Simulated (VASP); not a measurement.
# Lu3PbC (P1) in VASP: single point with LDA

Aim: the single point of Lu3PbC with LDA.

Program: VASP 6.6.1. These are calculated values, not measurements. Logs are shortened: lines on timing, memory, paths and dates and some standing lists are left out, and cuts for length are marked.

**1. The cell of the first run**

The typed cell holds 5 atoms: a = 4.752 Å, b = 4.752 Å, c = 4.752 Å, α = 90.00°, β = 90.00°, γ = 90.00°.

**2. Single point, LDA**

Input file INCAR:

```
SYSTEM = Lu3PbC
PREC     = Accurate       ! precision mode
ENCUT    = 520            ! plane-wave cutoff, eV
EDIFF    = 1E-7           ! SCF threshold, eV
ISMEAR   = 1              ! smearing method
SIGMA    = 0.1            ! smearing width, eV
LREAL    = .False.        ! projectors in reciprocal space
LASPH    = .True.         ! aspherical terms in the spheres
NELM     = 80             ! most SCF steps
ALGO     = Normal         ! electronic algorithm
ISIF     = 2              ! what is computed and relaxed
LWAVE    = .False.        ! write WAVECAR
LCHARG   = .False.        ! write CHGCAR
GGA      = CA             ! functional
NBANDS   = 54             ! bands
```

Input file KPOINTS:

```
Automatic mesh
0
Gamma
  4 4 4
  0.5 0.5 0.5
```

Input file POSCAR:

```
Lu3PbC
1.0
    4.7517000000      0.0000000000      0.0000000000
    0.0000000000      4.7517000000      0.0000000000
    0.0000000000      0.0000000000      4.7517000000
Lu Pb C
3 1 1
Direct
    0.4991900000      0.9970500000      0.9983200000
    0.0044800000      0.4955800000      0.9994500000
    0.9962800000      0.0001600000      0.4997800000
    0.4944100000      0.5060500000      0.4991800000
    0.9960500000      0.9954100000      0.0002800000
```

Potentials or basis: VASP PAW PBE potentials, release 64 (Lu, Pb_d, C).

Command:

```
$ cat potpaw_PBE.64/Lu/POTCAR potpaw_PBE.64/Pb_d/POTCAR potpaw_PBE.64/C/POTCAR > POTCAR
$ mpirun -np 1 vasp_std > vasp.out
```

OUTCAR:

```text
SYSTEM = Lu3PbC
   PREC = Accurate
   ENCUT = 520
   EDIFF = 1E-7
   ISMEAR = 1
   LREAL = .False.
   LASPH = .True.
   NELM = 80
   ISIF = 2
   GGA = CA

 ion  position               nearest neighbor table
   1  0.499  0.997  0.998-   5 2.36   5 2.39   4 3.33   4 3.33   2 3.34   3 3.35   2 3.35   3 3.36
                             3 3.36   2 3.37   3 3.37   2 3.38   4 3.39   4 3.39
   2  0.004  0.496  0.999-   5 2.38   5 2.38   4 3.33   4 3.33   1 3.34   3 3.34   3 3.35   1 3.35
                             1 3.37   3 3.37   3 3.38   1 3.38   4 3.39   4 3.40
   3  0.996  0.000  0.500-   5 2.37   5 2.38   4 3.33   2 3.34   1 3.35   2 3.35   4 3.35   1 3.36
                             1 3.36   4 3.37   2 3.37   1 3.37   2 3.38   4 3.39
   4  0.494  0.506  0.499-   2 3.33   1 3.33   2 3.33   1 3.33   3 3.33   3 3.35   3 3.37   3 3.39
                             1 3.39   1 3.39   2 3.39   2 3.40
   5  0.996  0.995  0.000-   1 2.36   3 2.37   2 2.38   2 2.38   3 2.38   1 2.39

  LATTYP: Found a simple cubic cell.
 ALAT       =     4.7517000000

  Lattice vectors:

 A1 = (   4.7517000000,   0.0000000000,   0.0000000000)
 A2 = (   0.0000000000,   4.7517000000,   0.0000000000)
 A3 = (   0.0000000000,   0.0000000000,   4.7517000000)

Analysis of symmetry for initial positions (statically):
=====================================================================
 Subroutine PRICEL returns:
 Original cell was already a primitive cell.

 Routine SETGRP: Setting up the symmetry group for a
 simple cubic supercell.

 Subroutine GETGRP returns: Found  1 space group operations
 (whereof  1 operations were pure point group operations)
 out of a pool of 48 trial point group operations.

The static configuration has the point symmetry C_1 .

Analysis of symmetry for dynamics (positions and initial velocities):
=====================================================================
 Subroutine PRICEL returns:
 Original cell was already a primitive cell.

 Routine SETGRP: Setting up the symmetry group for a
 simple cubic supercell.

 Subroutine GETGRP returns: Found  1 space group operations
 (whereof  1 operations were pure point group operations)
 out of a pool of 48 trial point group operations.

The dynamic configuration has the point symmetry C_1 .

 Subroutine INISYM returns: Found  1 space group operations
 (whereof  1 operations are pure point group operations),
 and found     1 'primitive' translations

----------------------------------------------------------------------------------------

                                     Primitive cell

  volume of cell :     107.2870

[... 99 lines left out ...]
   NFREE  =      0    steps in history (QN), initial steepest desc. (CG)
   ISIF   =      2    stress and relaxation
   ISYM   =      2    0-nonsym 1-usesym 2-fastsym
   POTIM  = 0.5000    time-step for ionic-motion
   TEBEG  =    0.0;   TEEND  =   0.0 temperature during run
   PSTRESS=    0.0 pullay stress
   NELECT =      93.0000    total number of electrons
   NUPDOWN=      -1.0000    fix difference up-down
   EMIN   =  10.00;   EMAX   =-10.00  energy-range for DOS
   EFERMI =   0.00;   METHOD = LEGACY
   ISMEAR =     1;   SIGMA  =   0.10  broadening in eV -4-tet -1-fermi 0-gaus
   EFERMI_NEDOS =   21; number of points for ismear=-14 and -15
   IALGO  =     38    algorithm
   IMIX   =      4    mixing-type and parameters
     AMIX     =   0.40;   BMIX     =  1.00
     AMIX_MAG =   1.60;   BMIX_MAG =  1.00
  volume/ion in A,a.u.               =      21.46       144.80
  Fermi-wavevector in a.u.,A,eV,Ry     =   1.560942  2.949753 33.151143  2.436540
  Thomas-Fermi vector in A             =   2.664080
   LORBIT       =      0    0 simple, 1 ext, 2 COOP (PROOUT), +10 PAW based schemes
   GGA     = CA    functional components
   LHFCALC =     F    Hartree Fock is set to
   AEXX    =    0.0000 exact exchange contribution
   IVDW    =     0    specifies the selected vdW correction
   LEPSILON=     F    determine dielectric tensor
   LRPA    =     F    only Hartree local field effects (RPA)
 non-spin polarized calculation
 Methfessel and Paxton  Order N= 1 SIGMA  =   0.10
  energy-cutoff  :      520.00
  volume of cell :      107.29
 maximum number of plane-waves:      2902
   NGX = 17   NGY = 17   NGZ = 17

 number of electron      92.9999982 magnetization

 Free energy of the ion-electron system (eV)
  ---------------------------------------------------
  ext. energy  EPLUGINS =         0.00000000
  ---------------------------------------------------
  free energy    TOTEN  =       -32.97127542 eV

  energy without entropy =      -32.95389864  energy(sigma->0) =      -32.96548316

 E-fermi :   4.6853     XC(G=0): -11.6746

 val. band max:        4.1426333047   @ k =   0.1250   0.1250   0.1250
 cond. band min:       4.6863688862   @ k =   0.1250  -0.1250   0.3750
 fundamental gap:      0.5437355814
 Fermi energy:         4.6853072805

 k-point     1 :       0.1250    0.1250    0.1250
  band No.  band energies     occupation
      1     -51.3744      2.00000
      2     -51.3352      2.00000
      3     -51.3333      2.00000
      4     -22.5247      2.00000
      5     -22.4701      2.00000
      6     -22.4697      2.00000
[... 1357 lines left out ...]
     53       7.4377      0.00000
     54       7.9034      0.00000

 [... further k-points ...]

------------------------ aborting loop because EDIFF is reached ----------------------------------------

  FORCE on cell =-STRESS in cart. coord.  units (eV):
  Direction    XX          YY          ZZ          XY          YZ          ZX
  --------------------------------------------------------------------------------------
  -------------------------------------------------------------------------------------
  Total       -3.0775138     -3.1095914     -3.0792852     -0.0014773      0.0025671     -0.0009212
  in kB      -45.9582570    -46.4372894    -45.9847105     -0.0220621      0.0383364     -0.0137566
  external PRESSURE =     -46.1267523 kB  Pullay stress =       0.0000000 kB

 VOLUME and BASIS-vectors are now :
 -----------------------------------------------------------------------------
  energy-cutoff  :      520.00
  volume of cell :      107.29
      direct lattice vectors                 reciprocal lattice vectors
     4.751700000  0.000000000  0.000000000     0.210450996  0.000000000  0.000000000
     0.000000000  4.751700000  0.000000000     0.000000000  0.210450996  0.000000000
     0.000000000  0.000000000  4.751700000     0.000000000  0.000000000  0.210450996

 POSITION                                       TOTAL-FORCE (eV/Angst)
 -----------------------------------------------------------------------------------
      2.37200      4.73768      4.74372        -0.034014      0.022580      0.035325
      0.02129      2.35485      4.74909        -0.175847      0.107466      0.004869
      4.73402      0.00076      2.37480         0.045805     -0.061388     -0.018136
      2.34929      2.40460      2.37195         0.078435     -0.148292      0.003659
      4.73293      4.72989      0.00133         0.085621      0.079634     -0.025718
 -----------------------------------------------------------------------------------
    total drift:                               -0.000347     -0.001288     -0.000349

  FREE ENERGIE OF THE ION-ELECTRON SYSTEM (eV)
  ---------------------------------------------------
  free  energy   TOTEN  =       -32.9712754200 eV

  energy  without entropy=      -32.9538986390  energy(sigma->0) =      -32.96548316
```

OSZICAR:

```text
N       E                     dE             d eps       ncg     rms          rms(c)
DAV:   1     0.952586384910E+03    0.95259E+03   -0.33040E+04  5054   0.548E+03
DAV:   2     0.132031277551E+03   -0.82056E+03   -0.78359E+03  4246   0.989E+02
DAV:   3    -0.139019005533E+02   -0.14593E+03   -0.14174E+03  3712   0.268E+02
DAV:   4    -0.359228833734E+02   -0.22021E+02   -0.21684E+02  4910   0.842E+01
DAV:   5    -0.379695702019E+02   -0.20467E+01   -0.20328E+01  5984   0.219E+01    0.139E+01
DAV:   6    -0.327948789073E+02    0.51747E+01   -0.24063E+01  5648   0.523E+01    0.519E+00
DAV:   7    -0.330675791276E+02   -0.27270E+00   -0.49336E+00  4504   0.943E+00    0.283E+00
DAV:   8    -0.330420723462E+02    0.25507E-01   -0.16651E+00  5974   0.985E+00    0.157E+00
DAV:   9    -0.329684387493E+02    0.73634E-01   -0.68653E-01  5560   0.918E+00    0.455E-01
DAV:  10    -0.329709767609E+02   -0.25380E-02   -0.74462E-02  5138   0.261E+00    0.295E-01
DAV:  11    -0.329712295918E+02   -0.25283E-03   -0.12961E-02  5288   0.193E+00    0.100E-01
DAV:  12    -0.329713011945E+02   -0.71603E-04   -0.29331E-03  5336   0.181E+00    0.675E-02
DAV:  13    -0.329712917224E+02    0.94721E-05   -0.88243E-04  4528   0.341E-01    0.425E-02
DAV:  14    -0.329712785791E+02    0.13143E-04   -0.26082E-04  4940   0.285E-01    0.218E-02
DAV:  15    -0.329712737035E+02    0.48757E-05   -0.49676E-05  5456   0.244E-01    0.704E-03
DAV:  16    -0.329712746621E+02   -0.95859E-06   -0.15060E-05  5886   0.105E-01    0.267E-03
DAV:  17    -0.329712754721E+02   -0.81002E-06   -0.81521E-06  4072   0.255E-02    0.311E-03
DAV:  18    -0.329712754200E+02    0.52125E-07   -0.58824E-07  3628   0.333E-02
   1 F= -.32971275E+02 E0= -.32965483E+02  d E =-.173768E-01
```

It took 3.2 min on 1 thread of Intel Xeon Platinum 8259CL at 2.50GHz (Skylake/Cascade Lake), shared host; peak memory 0.29 GiB.

Results:

| Property | Result |
| --- | --- |
| Free energy | -32.9713 eV |
| Pressure | -4.6 GPa |
| Largest force | 0.206 eV/Å |
| Band gap on the k mesh | zero (an odd number of electrons rules out a gap without spin polarisation) |

Forces in eV/Å, atoms in the order of the input:
```
Lu  -0.034  0.023  0.035
Lu  -0.176  0.107  0.005
Lu   0.046 -0.061 -0.018
Pb   0.078 -0.148  0.004
C    0.086  0.080 -0.026
```

Caveat: the cell stands under tension; the PAW data sets were made with another functional, which shifts forces and pressure a little; spin-orbit coupling is left out, which moves the levels of the heavy elements.

The gap in the log of VASP goes by the Fermi energy; the results here count the filled bands.